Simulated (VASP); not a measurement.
A run of VASP 6.6.1 is set up as follows.

File POSCAR:

```
BiO
1.0
    1.9998985427      1.1546419620      3.1223286876
   -1.9998985427      1.1546419620      3.1223286876
    0.0000000000     -2.3092839240      3.1223286876
Bi O
1 1
Direct
    0.0072720000      0.0072720000      0.0072720000
    0.2677280000      0.2677280000      0.2677280000
```

INCAR.step1

```
SYSTEM = BiO
PREC = Accurate
ENCUT = 520
ISMEAR = 0
SIGMA = 0.1
LREAL = .False.
LASPH = .True.
NELM = 60
NBANDS = 18
GGA = PE
ALGO = Normal
EDIFF = 1E-4
LWAVE = .True.
LCHARG = .False.
```

INCAR.step2

```
SYSTEM = BiO
PREC = Accurate
ENCUT = 520
EDIFF = 1E-6
ISMEAR = 0
SIGMA = 0.1
LREAL = .False.
LASPH = .True.
NELM = 60
ALGO = Normal
ISIF = 2
LWAVE = .False.
LCHARG = .False.
METAGGA = R2SCAN
LMIXTAU = .True.
NBANDS = 18
ISTART = 1
```

File KPOINTS:

```
Automatic mesh
0
Gamma
  6 6 6
  0 0 0
```

Potentials or basis: VASP PAW PBE potentials, release 64 (Bi_d, O).

Launch:

```console
$ cat potpaw_PBE.64/Bi_d/POTCAR potpaw_PBE.64/O/POTCAR > POTCAR
$ cp INCAR.step1 INCAR
$ mpirun -np 1 vasp_std > vasp.out
$ cp INCAR.step2 INCAR
$ mpirun -np 1 vasp_std > vasp.out
```

Problem. What does it give for the largest force?

Solution. 0.023 eV/Å.

Problem. What does it give for the band gap on the k mesh?

Solution. None (metal or under the smearing width).

Problem. Predict the pressure.

Solution. -1.6 GPa.

Stress tensor (GPa, compression positive):
```
-1.59  0.00  0.00
 0.00 -1.59  0.00
 0.00  0.00 -1.70
```

Caveat: the PAW data sets were made with another functional, which shifts forces and pressure a little; spin-orbit coupling is left out, which moves the levels of the heavy elements; an odd number of electrons without spin polarisation forces a metal; a magnetic or distorted state may lie lower.

Cost: the r2SCAN single point behind this (2 atoms in its input) took 1.8 min of wall time on one MPI rank of Intel Xeon Platinum 8259CL (Skylake/Cascade Lake). The host was shared with other jobs, which can slow a run.
